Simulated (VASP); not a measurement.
# CdIn (P-6m2) in VASP: further runs

The runs below take CdIn through relaxation of cell and atoms, single point, with PBEsol.

All numbers are computed with VASP 6.6.1; they aren't measurements. Logs are shortened: lines on timing, memory, paths and dates and some standing lists are left out, and cuts for length are marked.

## Step 1: The cell of the first run

It takes space group P-6m2 (No. 187, hexagonal). Conventional cell: a = 3.217 Å, b = 3.217 Å, c = 5.283 Å, α = 90.00°, β = 90.00°, γ = 120.00°. Within 4.2 Å of Cd (site symmetry -6m2) lie 6 Cd at 3.22 Å and 6 In at 3.23 Å. Within 4.2 Å of In (site symmetry -6m2) lie 6 In at 3.22 Å and 6 Cd at 3.23 Å.

## Step 2: Relaxation of cell and atoms, PBEsol

Input file INCAR:

```
PREC     = Accurate       # precision mode
ENCUT    = 600            # plane-wave cutoff, eV
EDIFF    = 1E-6           # SCF threshold, eV
ISMEAR   = -1             # smearing method
SIGMA    = 0.15           # smearing width, eV
LREAL    = F              # projectors in reciprocal space
LASPH    = T              # aspherical terms in the spheres
NELM     = 100            # most SCF steps
ALGO     = Normal         # electronic algorithm
ISIF     = 3              # what is computed and relaxed
LWAVE    = F              # write WAVECAR
LCHARG   = F              # write CHGCAR
GGA      = PS             # functional
IBRION   = 2              # ionic algorithm
NSW      = 80             # ionic steps
EDIFFG   = -0.001         # ionic threshold
```

Input file KPOINTS:

```
Automatic mesh
0
Gamma
  15 15 8
```

Input file POSCAR:

```
CdIn
1.0
    3.2173192903      0.0000000000      0.0000000000
   -1.6086596452      2.7862802374      0.0000000000
    0.0000000000      0.0000000000      5.2825887618
Cd In
1 1
Direct
    0.0000000000      0.0000000000      0.5000000000
    0.6666666667      0.3333333333      0.0000000000
```

Potentials or basis: VASP PAW PBE potentials, release 64 (Cd, In_d).

The run is started by

```console
$ cat potpaw_PBE.64/Cd/POTCAR potpaw_PBE.64/In_d/POTCAR > POTCAR
$ mpirun -np 1 vasp_std > vasp.out
```

OUTCAR:

```text
PREC = Accurate
   ENCUT = 600
   EDIFF = 1E-6
   ISMEAR = -1
   LREAL = F
   LASPH = T
   NELM = 100
   ISIF = 3
   GGA = PS
   IBRION = 2
   NSW = 80
   EDIFFG = -0.001

 ion  position               nearest neighbor table
   1  0.000  0.000  0.500-   2 3.23   2 3.23   2 3.23   2 3.23   2 3.23   2 3.23
   2  0.667  0.333  0.000-   1 3.23   1 3.23   1 3.23   1 3.23   1 3.23   1 3.23

  LATTYP: Found a hexagonal cell.
 ALAT       =     3.2173192903
 C/A-ratio  =     1.6419224470

  Lattice vectors:

 A1 = (   3.2173192903,   0.0000000000,   0.0000000000)
 A2 = (  -1.6086596452,   2.7862802374,   0.0000000000)
 A3 = (   0.0000000000,   0.0000000000,   5.2825887618)

Analysis of symmetry for initial positions (statically):
=====================================================================
 Subroutine PRICEL returns:
 Original cell was already a primitive cell.

 Routine SETGRP: Setting up the symmetry group for a
 hexagonal supercell.

 Subroutine GETGRP returns: Found 12 space group operations
 (whereof 12 operations were pure point group operations)
 out of a pool of 24 trial point group operations.

The static configuration has the point symmetry D_3h.

Analysis of symmetry for dynamics (positions and initial velocities):
=====================================================================
 Subroutine PRICEL returns:
 Original cell was already a primitive cell.

 Routine SETGRP: Setting up the symmetry group for a
 hexagonal supercell.

 Subroutine GETGRP returns: Found 12 space group operations
 (whereof 12 operations were pure point group operations)
 out of a pool of 24 trial point group operations.

The dynamic configuration has the point symmetry D_3h.

 Subroutine INISYM returns: Found 12 space group operations
 (whereof 12 operations are pure point group operations),
 and found     1 'primitive' translations

----------------------------------------------------------------------------------------

                                     Primitive cell

  volume of cell :      47.3550

  direct lattice vectors                    reciprocal lattice vectors
     3.217319290  0.000000000  0.000000000     0.310817768  0.179450722  0.000000000
    -1.608659645  2.786280237  0.000000000     0.000000000  0.358901444  0.000000000
     0.000000000  0.000000000  5.282588762     0.000000000  0.000000000  0.189301126

  length of vectors
     3.217319290  3.217319290  5.282588762     0.358901444  0.358901444  0.189301126

  position of ions in fractional coordinates (direct lattice)
     0.000000000  0.000000000  0.500000000
     0.666666667  0.333333333  0.000000000

  ion indices of the primitive-cell ions
   primitive index   ion index
                 1           1
                 2           2

----------------------------------------------------------------------------------------

 KPOINTS: Automatic mesh

Automatic generation of k-mesh.
 Grid dimensions read from file:
 generate k-points for:   15   15    8

 Generating k-lattice:

  Cartesian coordinates                     Fractional coordinates (reciprocal lattice)
     0.020721185  0.011963381  0.000000000     0.066666667  0.000000000  0.000000000
     0.000000000  0.023926763  0.000000000     0.000000000  0.066666667  0.000000000
     0.000000000  0.000000000  0.023662641     0.000000000  0.000000000  0.125000000

  Length of vectors
     0.023926763  0.023926763  0.023662641

  Shift w.r.t. Gamma in fractional coordinates (k-lattice)
     0.000000000  0.000000000  0.000000000

 Subroutine IBZKPT returns following result:
 ===========================================

 Found    135 irreducible k-points:

 Following reciprocal coordinates:
            Coordinates               Weight
  0.000000  0.000000  0.000000      1.000000
  0.066667  0.000000  0.000000      6.000000
  0.133333  0.000000  0.000000      6.000000
  0.200000  0.000000  0.000000      6.000000
  0.266667  0.000000  0.000000      6.000000
  0.333333  0.000000  0.000000      6.000000
[... 16 lines left out ...]
  0.333333  0.200000  0.000000     12.000000
  0.400000  0.200000  0.000000      6.000000
 [... further k-points ...]
   k-points           NKPTS =    135   k-points in BZ     NKDIM =    135   number of bands    NBANDS=     16
   number of dos      NEDOS =    301   number of ions     NIONS =      2
   total plane-waves  NPLWV =  32928
   dimension x,y,z NGX =    28 NGY =   28 NGZ =   42
   dimension x,y,z NGXF=    56 NGYF=   56 NGZF=   84
   ions per type =               1   1
   NGX,Y,Z   is equivalent  to a cutoff of  14.47, 14.47, 13.22 a.u.
   NGXF,Y,Z  is equivalent  to a cutoff of  28.94, 28.94, 26.44 a.u.
 SYSTEM =  unknown system
   PREC   = accura    normal or accurate (medium, high low for compatibility)
   ISTART =      0    job   : 0-new  1-cont  2-samecut
   ICHARG =      2    charge: 1-file 2-atom 10-const
   ISPIN  =      1    spin polarized calculation?
   LNONCOLLINEAR =      F non collinear calculations
   LSORBIT =      F    spin-orbit coupling
   LASPH  =      T    aspherical Exc in radial PAW
   ENCUT  =  600.0 eV  44.10 Ry    6.64 a.u.   6.43  6.43 10.55*2*pi/ulx,y,z
   NELM   =    100;   NELMIN=  2; NELMDL= -5     # of ELM steps
   EDIFF  = 0.1E-05   stopping-criterion for ELM
   LREAL  =      F    real-space projection
   EDIFFG = -.1E-02   stopping-criterion for IOM
   NSW    =     80    number of steps for IOM
   IBRION =      2    ionic relax: 0-MD 1-quasi-New 2-CG
   NFREE  =      1    steps in history (QN), initial steepest desc. (CG)
   ISIF   =      3    stress and relaxation
   ISYM   =      2    0-nonsym 1-usesym 2-fastsym
   POTIM  = 0.5000    time-step for ionic-motion
   TEBEG  =    0.0;   TEEND  =   0.0 temperature during run
   PSTRESS=    0.0 pullay stress
   NELECT =      25.0000    total number of electrons
   NUPDOWN=      -1.0000    fix difference up-down
   EMIN   =  10.00;   EMAX   =-10.00  energy-range for DOS
   EFERMI =   0.00;   METHOD = LEGACY
   ISMEAR =    -1;   SIGMA  =   0.15  broadening in eV -4-tet -1-fermi 0-gaus
   EFERMI_NEDOS =   21; number of points for ismear=-14 and -15
   IALGO  =     38    algorithm
   IMIX   =      4    mixing-type and parameters
     AMIX     =   0.40;   BMIX     =  1.00
     AMIX_MAG =   1.60;   BMIX_MAG =  1.00
  volume/ion in A,a.u.               =      23.68       159.78
  Fermi-wavevector in a.u.,A,eV,Ry     =   1.323121  2.500336 23.819030  1.750649
  Thomas-Fermi vector in A             =   2.452752
   LORBIT       =      0    0 simple, 1 ext, 2 COOP (PROOUT), +10 PAW based schemes
   GGA     = PS    functional components
   LHFCALC =     F    Hartree Fock is set to
   AEXX    =    0.0000 exact exchange contribution
   IVDW    =     0    specifies the selected vdW correction
   LEPSILON=     F    determine dielectric tensor
   LRPA    =     F    only Hartree local field effects (RPA)
 conjugate gradient relaxation of ions
 non-spin polarized calculation
  energy-cutoff  :      600.00
  volume of cell :       47.35
 maximum number of plane-waves:      1602
 NGX is ok and might be reduce to    28
   NGX = 13   NGY = 13   NGZ = 21

--------------------------------------- Ionic step        1  -------------------------------------------

 number of electron      25.0000007 magnetization

 Free energy of the ion-electron system (eV)
  ---------------------------------------------------
  ext. energy  EPLUGINS =         0.00000000
  ---------------------------------------------------
  free energy    TOTEN  =        -4.11358776 eV

  energy without entropy =       -4.05354593  energy(sigma->0) =       -4.08356685

------------------------ aborting loop because EDIFF is reached ----------------------------------------

  FORCE on cell =-STRESS in cart. coord.  units (eV):
  Direction    XX          YY          ZZ          XY          YZ          ZX
  --------------------------------------------------------------------------------------
  -------------------------------------------------------------------------------------
  Total        0.0218683      0.0218683      0.0691591     -0.0000000     -0.0000000      0.0000000
  in kB        0.7398774      0.7398774      2.3398838     -0.0000000     -0.0000000      0.0000000
  external PRESSURE =       1.2732129 kB  Pullay stress =       0.0000000 kB
[... 89 lines left out ...]
  FREE ENERGIE OF THE ION-ELECTRON SYSTEM (eV)
  ---------------------------------------------------
  free  energy   TOTEN  =        -4.1136678890 eV

  energy  without entropy=       -4.0534090796  energy(sigma->0) =       -4.08353848

[... ionic steps 4 to 15 ...]

--------------------------------------- Ionic step       16  -------------------------------------------

 number of electron      25.0000004 magnetization

------------------------ aborting loop because EDIFF is reached ----------------------------------------

  FORCE on cell =-STRESS in cart. coord.  units (eV):
  Direction    XX          YY          ZZ          XY          YZ          ZX
  --------------------------------------------------------------------------------------
  -------------------------------------------------------------------------------------
  Total       -0.0051563     -0.0051563     -0.0027238      0.0000000      0.0000000      0.0000000
  in kB       -0.1740066     -0.1740066     -0.0919195      0.0000000      0.0000000      0.0000000
  external PRESSURE =      -0.1466442 kB  Pullay stress =       0.0000000 kB
[... 57 lines left out ...]
  energy  without entropy=       -4.0533257271  energy(sigma->0) =       -4.08354156

--------------------------------------- Ionic step       18  -------------------------------------------

 number of electron      25.0000004 magnetization

 Free energy of the ion-electron system (eV)
  ---------------------------------------------------
  ext. energy  EPLUGINS =         0.00000000
  ---------------------------------------------------
  free energy    TOTEN  =        -4.11375741 eV

  energy without entropy =       -4.05332576  energy(sigma->0) =       -4.08354159

 E-fermi :   5.3488     XC(G=0): -10.8026

 val. band max:        5.3361441231   @ k =   0.3333   0.2667   0.2500
 cond. band min:       5.3837005957   @ k =   0.2667   0.1333   0.0000
 fundamental gap:      0.0475564725
 Fermi energy:         5.3487983132

 k-point     1 :       0.0000    0.0000    0.0000
  band No.  band energies     occupation
      1      -9.3795      2.00000
      2      -9.2786      2.00000
      3      -9.2786      2.00000
      4      -9.0449      2.00000
      5      -9.0449      2.00000
      6      -4.2093      2.00000
[... 8 lines left out ...]
     15      15.4370      0.00000
     16      17.1812      0.00000
[... 420 lines left out ...]
  band No.  band energies     occupation
      1      -9.3244      2.00000
      2      -9.2704      2.00000
      3      -9.1602      2.00000
      4      -9.0621      2.00000
      5      -8.9977      2.00000
      6      -3.6734      2.00000
[... 8 lines left out ...]
     15       7.9293      0.00000
     16       8.1749      0.00000

 [... further k-points ...]

------------------------ aborting loop because EDIFF is reached ----------------------------------------

  FORCE on cell =-STRESS in cart. coord.  units (eV):
  Direction    XX          YY          ZZ          XY          YZ          ZX
  --------------------------------------------------------------------------------------
  -------------------------------------------------------------------------------------
  Total        0.0004605      0.0004605      0.0002130     -0.0000000      0.0000000      0.0000000
  in kB        0.0155408      0.0155408      0.0071869     -0.0000000      0.0000000      0.0000000
  external PRESSURE =       0.0127562 kB  Pullay stress =       0.0000000 kB
[... 17 lines left out ...]
  FREE ENERGIE OF THE ION-ELECTRON SYSTEM (eV)
  ---------------------------------------------------
  free  energy   TOTEN  =        -4.1137574105 eV

  energy  without entropy=       -4.0533257645  energy(sigma->0) =       -4.08354159

 reached required accuracy - stopping structural energy minimisation
```

Run time: 16 min. Hardware: 1 thread of Intel Xeon Platinum 8259CL at 2.50GHz (Skylake/Cascade Lake), shared host; peak memory 0.29 GiB.

What came out:

```yaml
Free_energy: -4.1138 eV
Relaxed_volume: 23.74 Å³/atom
Relaxed_cell: a = 3.213 Å, b = 3.213 Å, c = 5.309 Å, α = 90.00°, β = 90.00°, γ = 120.00°
Space_group_after_relaxing_to_0.1_Å: P-6m2 (No. 187)
Energy_gained_by_relaxing: 0.1 meV/atom
Ionic_steps: 18
Pressure_after_relaxing: 0.0 GPa
Band_gap_on_the_k_mesh: zero (an odd number of electrons rules out a gap without spin polarisation)
```

Step by step:
| step | energy change (eV) | largest force (eV/Å) | pressure (GPa) | volume (Å³) |
| --- | --- | --- | --- | --- |
| 1 | 0.0000 | 0.0000 | 0.13 | 47.35 |
| 2 | -0.0001 | 0.0000 | 0.03 | 47.48 |
| 3 | -0.0001 | 0.0000 | -0.08 | 47.56 |
| 4 | -0.0001 | 0.0000 | -0.04 | 47.53 |
| 5 | -0.0001 | 0.0000 | -0.04 | 47.52 |
| 6 | -0.0001 | 0.0000 | -0.02 | 47.51 |
| 7 | -0.0002 | 0.0000 | 0.00 | 47.48 |
| 8 | -0.0002 | 0.0000 | 0.00 | 47.48 |
| 9 | -0.0002 | 0.0000 | 0.01 | 47.47 |
| 10 | -0.0002 | 0.0000 | 0.01 | 47.47 |
| 11 | -0.0002 | 0.0000 | 0.01 | 47.47 |
| 12 | -0.0002 | 0.0000 | 0.00 | 47.49 |
| 13 | -0.0002 | 0.0000 | -0.01 | 47.49 |
| 14 | -0.0002 | 0.0000 | 0.00 | 47.48 |
| 15 | -0.0002 | 0.0000 | 0.00 | 47.48 |
| 16 | -0.0002 | 0.0000 | -0.01 | 47.48 |
| 17 | -0.0002 | 0.0000 | -0.01 | 47.48 |
| 18 | -0.0002 | 0.0000 | 0.00 | 47.48 |

Final structure:
```xyz
2
Lattice="3.2133 0.0000 0.0000 -1.6067 2.7828 0.0000 0.0000 0.0000 5.3091" Properties=species:S:1:pos:R:3 pbc="T T T"
Cd    0.0000    0.0000    2.6546
In    1.6067    0.9276    0.0000
```

Levels at points of the mesh, in eV from the Fermi level:
```tsv
k point	band 10	band 11	band 12	band 13	band 14	band 15
(0.00, 0.00, 0.00)	-8.50	-8.50	-3.08	-2.97	10.09	10.09
(0.00, 0.00, 0.50)	-8.50	-8.50	-7.09	4.33	4.41	10.56
```

Caveat: the PAW data sets were made with another functional, which shifts forces and pressure a little; spin-orbit coupling is left out, which moves the levels of the heavy elements.

[end of part 1 of 2]

The gap in the log of VASP goes by the Fermi energy; the results here count the filled bands.